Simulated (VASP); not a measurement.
Here is a VASP 6.6.1 calculation.

Contents of INCAR:

```
SYSTEM = MnCo
ALGO = Normal
EDIFF = 1E-7
ENCUT = 520
GGA = CA
ISIF = 2
ISMEAR = -1
ISPIN = 2
LASPH = .True.
LCHARG = .False.
LMAXMIX = 4
LORBIT = 11
LREAL = .False.
LWAVE = .False.
MAGMOM = 2.8 1.8
NBANDS = 22
NELM = 150
PREC = Accurate
SIGMA = 0.1
```

KPOINTS

```
k-points
0
Gamma
  11 11 11
  0 0 0
```

Contents of POSCAR:

```
MnCo
1.0
    2.8536000000      0.0000000000      0.0000000000
    0.0000000000      2.8536000000      0.0000000000
    0.0000000000      0.0000000000      2.8536000000
Mn Co
1 1
Direct
    0.0000000000      0.0000000000      0.0000000000
    0.5000000000      0.5000000000      0.5000000000
```

Potentials or basis: VASP PAW LDA potentials, release 64 (Mn_pv, Co).

Run with:

```console
$ cat potpaw_LDA.64/Mn_pv/POTCAR potpaw_LDA.64/Co/POTCAR > POTCAR
$ mpirun -np 1 vasp_std > vasp.out
```

Question: Estimate the band gap on the k mesh.

Answer: Zero (filled and empty bands overlap).

Question: What does it give for the site moments?

Answer: Mn +2.66; Co +1.25 μB.

Question: What does it give for the net moment?

Answer: 3.98 μB per cell.

Time and hardware: the LDA single point behind this (2 atoms in its input) took 82 s (wall time) on one MPI rank of AMD EPYC 7R13. The host was shared with other jobs, which can slow a run.
